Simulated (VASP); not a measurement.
# ZnAg (R3m) in VASP: single point with PBEsol

Aim: the single point of ZnAg with PBEsol.

All numbers are computed with VASP 6.6.1; they aren't measurements. Logs are shortened: lines on timing, memory, paths and dates and some standing lists are left out, and cuts for length are marked.

### 1 The cell of the first run

The structure is trigonal, space group R3m (No. 160). The conventional cell has a = 4.463 Å, b = 4.463 Å, c = 5.466 Å, α = 90.00°, β = 90.00°, γ = 120.00°. Zn (site symmetry 3m) has 1 Ag at 1.59 Å within 2.1 Å. Within 2.1 Å of Ag (site symmetry 3m) lie 1 Zn at 1.59 Å.

### 2 Single point, PBEsol (shortest bond scaled by 0.58)

INCAR

```
PREC = Accurate
ENCUT = 630
EDIFF = 1E-6
ISMEAR = -1
SIGMA = 0.05
LREAL = False
LASPH = True
NELM = 120
ALGO = Normal
ISIF = 2
LWAVE = False
LCHARG = False
GGA = PS
NBANDS = 22
GGA_COMPAT = False
```

KPOINTS

```
regular mesh
0
Gamma
  10 10 10
```

POSCAR

```
ZnAg
1.0
    3.1560000000      0.0000000000      0.0000000000
    0.0000000000      3.1560000000      0.0000000000
    0.0000000000      0.0000000000      3.1560000000
Zn Ag
1 1
Direct
    0.3950000000      0.3950000000      0.3950000000
    0.1050000000      0.1050000000      0.1050000000
```

Potentials or basis: VASP PAW PBE potentials, release 64 (Zn, Ag_sv_GW).

Launch:

```
cat potpaw_PBE.64/Zn/POTCAR potpaw_PBE.64/Ag_sv_GW/POTCAR > POTCAR
mpirun -np 1 vasp_std > vasp.out
```

OUTCAR:

```text
PREC = Accurate
   ENCUT = 630
   EDIFF = 1E-6
   ISMEAR = -1
   LREAL = False
   LASPH = True
   NELM = 120
   ISIF = 2
   GGA = PS

 ion  position               nearest neighbor table
   1  0.395  0.395  0.395-   2 1.59   2 2.59   2 2.59   2 2.59
   2  0.105  0.105  0.105-   1 1.59   1 2.59   1 2.59   1 2.59

  LATTYP: Found a simple cubic cell.
 ALAT       =     3.1560000000

  Lattice vectors:

 A1 = (   3.1560000000,   0.0000000000,   0.0000000000)
 A2 = (   0.0000000000,   3.1560000000,   0.0000000000)
 A3 = (   0.0000000000,   0.0000000000,   3.1560000000)

Analysis of symmetry for initial positions (statically):
=====================================================================
 Subroutine PRICEL returns:
 Original cell was already a primitive cell.

 Routine SETGRP: Setting up the symmetry group for a
 simple cubic supercell.

 Subroutine GETGRP returns: Found  6 space group operations
 (whereof  6 operations were pure point group operations)
 out of a pool of 48 trial point group operations.

The static configuration has the point symmetry C_3v.

Analysis of symmetry for dynamics (positions and initial velocities):
=====================================================================
 Subroutine PRICEL returns:
 Original cell was already a primitive cell.

 Routine SETGRP: Setting up the symmetry group for a
 simple cubic supercell.

 Subroutine GETGRP returns: Found  6 space group operations
 (whereof  6 operations were pure point group operations)
 out of a pool of 48 trial point group operations.

The dynamic configuration has the point symmetry C_3v.

 Subroutine INISYM returns: Found  6 space group operations
 (whereof  6 operations are pure point group operations),
 and found     1 'primitive' translations

----------------------------------------------------------------------------------------

                                     Primitive cell

  volume of cell :      31.4348

  direct lattice vectors                    reciprocal lattice vectors
     3.156000000  0.000000000  0.000000000     0.316856781  0.000000000  0.000000000
     0.000000000  3.156000000  0.000000000     0.000000000  0.316856781  0.000000000
     0.000000000  0.000000000  3.156000000     0.000000000  0.000000000  0.316856781

  length of vectors
     3.156000000  3.156000000  3.156000000     0.316856781  0.316856781  0.316856781

  position of ions in fractional coordinates (direct lattice)
     0.395000000  0.395000000  0.395000000
     0.105000000  0.105000000  0.105000000

  ion indices of the primitive-cell ions
   primitive index   ion index
                 1           1
                 2           2

----------------------------------------------------------------------------------------

 KPOINTS: regular mesh

Automatic generation of k-mesh.
 Grid dimensions read from file:
 generate k-points for:   10   10   10

 Generating k-lattice:

  Cartesian coordinates                     Fractional coordinates (reciprocal lattice)
     0.031685678  0.000000000  0.000000000     0.100000000  0.000000000  0.000000000
     0.000000000  0.031685678  0.000000000     0.000000000  0.100000000  0.000000000
     0.000000000  0.000000000  0.031685678     0.000000000  0.000000000  0.100000000

  Length of vectors
     0.031685678  0.031685678  0.031685678

  Shift w.r.t. Gamma in fractional coordinates (k-lattice)
     0.000000000  0.000000000  0.000000000

 Subroutine IBZKPT returns following result:
 ===========================================

 Found    116 irreducible k-points:

 Following reciprocal coordinates:
            Coordinates               Weight
  0.000000  0.000000  0.000000      1.000000
  0.100000  0.000000  0.000000      6.000000
  0.200000  0.000000  0.000000      6.000000
  0.300000  0.000000  0.000000      6.000000
  0.400000  0.000000  0.000000      6.000000
  0.500000  0.000000  0.000000      3.000000
[... 16 lines left out ...]
  0.300000  0.300000  0.000000      6.000000
 -0.300000  0.300000  0.000000      6.000000
 [... further k-points ...]
   k-points           NKPTS =    116   k-points in BZ     NKDIM =    116   number of bands    NBANDS=     22
   number of dos      NEDOS =    301   number of ions     NIONS =      2
   total plane-waves  NPLWV =  21952
   dimension x,y,z NGX =    28 NGY =   28 NGZ =   28
   dimension x,y,z NGXF=    56 NGYF=   56 NGZF=   56
   ions per type =               1   1
   NGX,Y,Z   is equivalent  to a cutoff of  14.75, 14.75, 14.75 a.u.
   NGXF,Y,Z  is equivalent  to a cutoff of  29.50, 29.50, 29.50 a.u.
 SYSTEM =  unknown system
   PREC   = accura    normal or accurate (medium, high low for compatibility)
   ISTART =      0    job   : 0-new  1-cont  2-samecut
   ICHARG =      2    charge: 1-file 2-atom 10-const
   ISPIN  =      1    spin polarized calculation?
   LNONCOLLINEAR =      F non collinear calculations
   LSORBIT =      F    spin-orbit coupling
   LASPH  =      T    aspherical Exc in radial PAW
   ENCUT  =  630.0 eV  46.30 Ry    6.80 a.u.   6.46  6.46  6.46*2*pi/ulx,y,z
   NELM   =    120;   NELMIN=  2; NELMDL= -5     # of ELM steps
   EDIFF  = 0.1E-05   stopping-criterion for ELM
   LREAL  =      F    real-space projection
   EDIFFG = 0.1E-04   stopping-criterion for IOM
   NSW    =      0    number of steps for IOM
   IBRION =     -1    ionic relax: 0-MD 1-quasi-New 2-CG
   NFREE  =      0    steps in history (QN), initial steepest desc. (CG)
   ISIF   =      2    stress and relaxation
   ISYM   =      2    0-nonsym 1-usesym 2-fastsym
   POTIM  = 0.5000    time-step for ionic-motion
   TEBEG  =    0.0;   TEEND  =   0.0 temperature during run
   PSTRESS=    0.0 pullay stress
   NELECT =      31.0000    total number of electrons
   NUPDOWN=      -1.0000    fix difference up-down
   EMIN   =  10.00;   EMAX   =-10.00  energy-range for DOS
   EFERMI =   0.00;   METHOD = LEGACY
   ISMEAR =    -1;   SIGMA  =   0.05  broadening in eV -4-tet -1-fermi 0-gaus
   EFERMI_NEDOS =   21; number of points for ismear=-14 and -15
   IALGO  =     38    algorithm
   IMIX   =      4    mixing-type and parameters
     AMIX     =   0.40;   BMIX     =  1.00
     AMIX_MAG =   1.60;   BMIX_MAG =  1.00
  volume/ion in A,a.u.               =      15.72       106.07
  Fermi-wavevector in a.u.,A,eV,Ry     =   1.629515  3.079337 36.127817  2.655320
  Thomas-Fermi vector in A             =   2.721969
   LORBIT       =      0    0 simple, 1 ext, 2 COOP (PROOUT), +10 PAW based schemes
   GGA     = PS    functional components
   LHFCALC =     F    Hartree Fock is set to
   AEXX    =    0.0000 exact exchange contribution
   IVDW    =     0    specifies the selected vdW correction
   LEPSILON=     F    determine dielectric tensor
   LRPA    =     F    only Hartree local field effects (RPA)
 non-spin polarized calculation
  energy-cutoff  :      630.00
  volume of cell :       31.43
 maximum number of plane-waves:      1145
 NGX is ok and might be reduce to    28
   NGX = 13   NGY = 13   NGZ = 13

 number of electron      30.9999997 magnetization

 Free energy of the ion-electron system (eV)
  ---------------------------------------------------
  ext. energy  EPLUGINS =         0.00000000
  ---------------------------------------------------
  free energy    TOTEN  =         9.27005652 eV

  energy without entropy =        9.27441870  energy(sigma->0) =        9.27223761

 E-fermi :   5.8866     XC(G=0): -12.0998

 val. band max:        5.8573504793   @ k =   0.5000   0.4000   0.4000
 cond. band min:       5.9067131061   @ k =  -0.3000   0.4000   0.2000
 fundamental gap:      0.0493626268
 Fermi energy:         5.8866281296

 k-point     1 :       0.0000    0.0000    0.0000
  band No.  band energies     occupation
      1     -88.1563      2.00000
      2     -52.4881      2.00000
      3     -51.3908      2.00000
      4     -51.3908      2.00000
      5      -5.1887      2.00000
      6      -5.1738      2.00000
[... 14 lines left out ...]
     21      14.8997      0.00000
     22      24.4627      0.00000

 k-point     2 :       0.1000    0.0000    0.0000
  band No.  band energies     occupation
      1     -88.1561      2.00000
      2     -52.4889      2.00000
      3     -51.3926      2.00000
      4     -51.3906      2.00000
      5      -5.2036      2.00000
      6      -5.1888      2.00000
[... 14 lines left out ...]
     21      17.1132      0.00000
     22      23.6527      0.00000

 k-point     3 :       0.2000    0.0000    0.0000
  band No.  band energies     occupation
      1     -88.1557      2.00000
      2     -52.4909      2.00000
      3     -51.3975      2.00000
      4     -51.3900      2.00000
      5      -5.2278      2.00000
      6      -5.1946      2.00000
[... 14 lines left out ...]
     21      20.1203      0.00000
     22      22.3070      0.00000

 k-point     4 :       0.3000    0.0000    0.0000
  band No.  band energies     occupation
      1     -88.1551      2.00000
      2     -52.4935      2.00000
      3     -51.4034      2.00000
      4     -51.3893      2.00000
      5      -5.2755      2.00000
      6      -5.1759      2.00000
[... 14 lines left out ...]
     21      21.1005      0.00000
     22      21.4465      0.00000

 k-point     5 :       0.4000    0.0000    0.0000
  band No.  band energies     occupation
      1     -88.1547      2.00000
      2     -52.4955      2.00000
      3     -51.4081      2.00000
      4     -51.3887      2.00000
      5      -5.3138      2.00000
      6      -5.1596      2.00000
[... 14 lines left out ...]
     21      19.9519      0.00000
     22      20.5188      0.00000

 k-point     6 :       0.5000    0.0000    0.0000
  band No.  band energies     occupation
      1     -88.1545      2.00000
      2     -52.4964      2.00000
      3     -51.4099      2.00000
      4     -51.3885      2.00000
      5      -5.3284      2.00000
      6      -5.1532      2.00000
[... 14 lines left out ...]
     21      19.2163      0.00000
     22      19.9964      0.00000

 k-point     7 :       0.1000    0.1000    0.0000
  band No.  band energies     occupation
      1     -88.1559      2.00000
      2     -52.4897      2.00000
      3     -51.3934      2.00000
      4     -51.3914      2.00000
      5      -5.2180      2.00000
      6      -5.1440      2.00000
[... 324 lines left out ...]
      6      -5.1414      2.00000
[... 14 lines left out ...]
     21      20.4983      0.00000
     22      20.8714      0.00000

 k-point    21 :      -0.2000    0.4000    0.0000
  band No.  band energies     occupation
      1     -88.1541      2.00000
      2     -52.4980      2.00000
      3     -51.4098      2.00000
      4     -51.3929      2.00000
      5      -5.2210      2.00000
      6      -5.1456      2.00000
[... 14 lines left out ...]
     21      20.1251      0.00000
     22      20.6984      0.00000

 k-point    22 :       0.5000    0.2000    0.0000
  band No.  band energies     occupation
      1     -88.1540      2.00000
      2     -52.4989      2.00000
      3     -51.4115      2.00000
      4     -51.3927      2.00000
      5      -5.2312      2.00000
      6      -5.1429      2.00000
[... 14 lines left out ...]
     21      19.6750      0.00000
     22      20.2899      0.00000

 k-point    23 :       0.3000    0.3000    0.0000
  band No.  band energies     occupation
      1     -88.1540      2.00000
      2     -52.4986      2.00000
      3     -51.4087      2.00000
      4     -51.3948      2.00000
      5      -5.2018      2.00000
      6      -5.1167      2.00000
[... 14 lines left out ...]
     21      21.0331      0.00000
     22      23.0657      0.00000

 k-point    24 :      -0.3000    0.3000    0.0000
  band No.  band energies     occupation
      1     -88.1540      2.00000
      2     -52.4983      2.00000
      3     -51.4089      2.00000
      4     -51.3948      2.00000
      5      -5.1956      2.00000
      6      -5.1139      2.00000
[... 14 lines left out ...]
     21      20.3881      0.00000
     22      21.8565      0.00000

 [... further k-points ...]

------------------------ aborting loop because EDIFF is reached ----------------------------------------

  FORCE on cell =-STRESS in cart. coord.  units (eV):
  Direction    XX          YY          ZZ          XY          YZ          ZX
  --------------------------------------------------------------------------------------
  -------------------------------------------------------------------------------------
  Total       27.9703876     27.9703876     27.9703876     26.7948019     26.7948019     26.7948019
  in kB     1425.6012999   1425.6012999   1425.6012999   1365.6837728   1365.6837728   1365.6837728
  external PRESSURE =    1425.6012999 kB  Pullay stress =       0.0000000 kB

 VOLUME and BASIS-vectors are now :
 -----------------------------------------------------------------------------
  energy-cutoff  :      630.00
  volume of cell :       31.43
      direct lattice vectors                 reciprocal lattice vectors
     3.156000000  0.000000000  0.000000000     0.316856781  0.000000000  0.000000000
     0.000000000  3.156000000  0.000000000     0.000000000  0.316856781  0.000000000
     0.000000000  0.000000000  3.156000000     0.000000000  0.000000000  0.316856781

 POSITION                                       TOTAL-FORCE (eV/Angst)
 -----------------------------------------------------------------------------------
      1.24662      1.24662      1.24662        29.866012     29.866012     29.866012
      0.33138      0.33138      0.33138       -29.866012    -29.866012    -29.866012
 -----------------------------------------------------------------------------------
    total drift:                                0.004700      0.004700      0.004712

  FREE ENERGIE OF THE ION-ELECTRON SYSTEM (eV)
  ---------------------------------------------------
  free  energy   TOTEN  =         9.2700565198 eV

  energy  without entropy=        9.2744186986  energy(sigma->0) =        9.27223761
```

Run time: 60 s. Hardware: 1 thread of Intel Xeon Platinum 8488C (Sapphire Rapids), shared host; peak memory 0.27 GiB.

Results:

```
Free energy            : 9.2701 eV
Pressure               : 142.6 GPa
Largest force          : 51.729 eV/Å
Band gap on the k mesh : zero (an odd number of electrons rules out a gap without spin polarisation)
```

Forces on the atoms (eV/Å):
```
Zn   29.866  29.866  29.866
Ag  -29.866 -29.866 -29.866
```

Levels at points of the mesh, in eV from the Fermi level:
| k point | band 11 | band 12 | band 13 | band 14 | band 15 | band 16 | band 17 | band 18 | band 19 | band 20 |
| --- | --- | --- | --- | --- | --- | --- | --- | --- | --- | --- |
| (0.00, 0.00, 0.00) | -6.18 | -6.18 | -4.75 | -4.75 | -3.84 | 7.21 | 7.21 | 7.79 | 8.17 | 9.01 |
| (0.50, 0.00, 0.00) | -5.84 | -5.59 | -4.97 | -4.64 | -4.00 | -2.85 | 8.48 | 9.23 | 10.63 | 10.85 |
| (0.50, 0.50, 0.00) | -5.90 | -5.57 | -4.77 | -4.46 | -1.78 | -1.16 | 0.51 | 2.36 | 11.13 | 13.85 |
| (0.50, 0.50, 0.50) | -6.65 | -6.24 | -4.53 | -4.53 | 1.73 | 2.00 | 2.00 | 2.50 | 5.93 | 6.43 |

Caveat: the cell differs from its parent crystal (shortest bond scaled by 0.58); atoms lie so close that the PAW spheres overlap strongly, which falsifies energies and pressures; the cell stands under pressure; the PAW data sets were made with another functional, which shifts forces and pressure a little.

The gap in the log of VASP goes by the Fermi energy; the results here count the filled bands.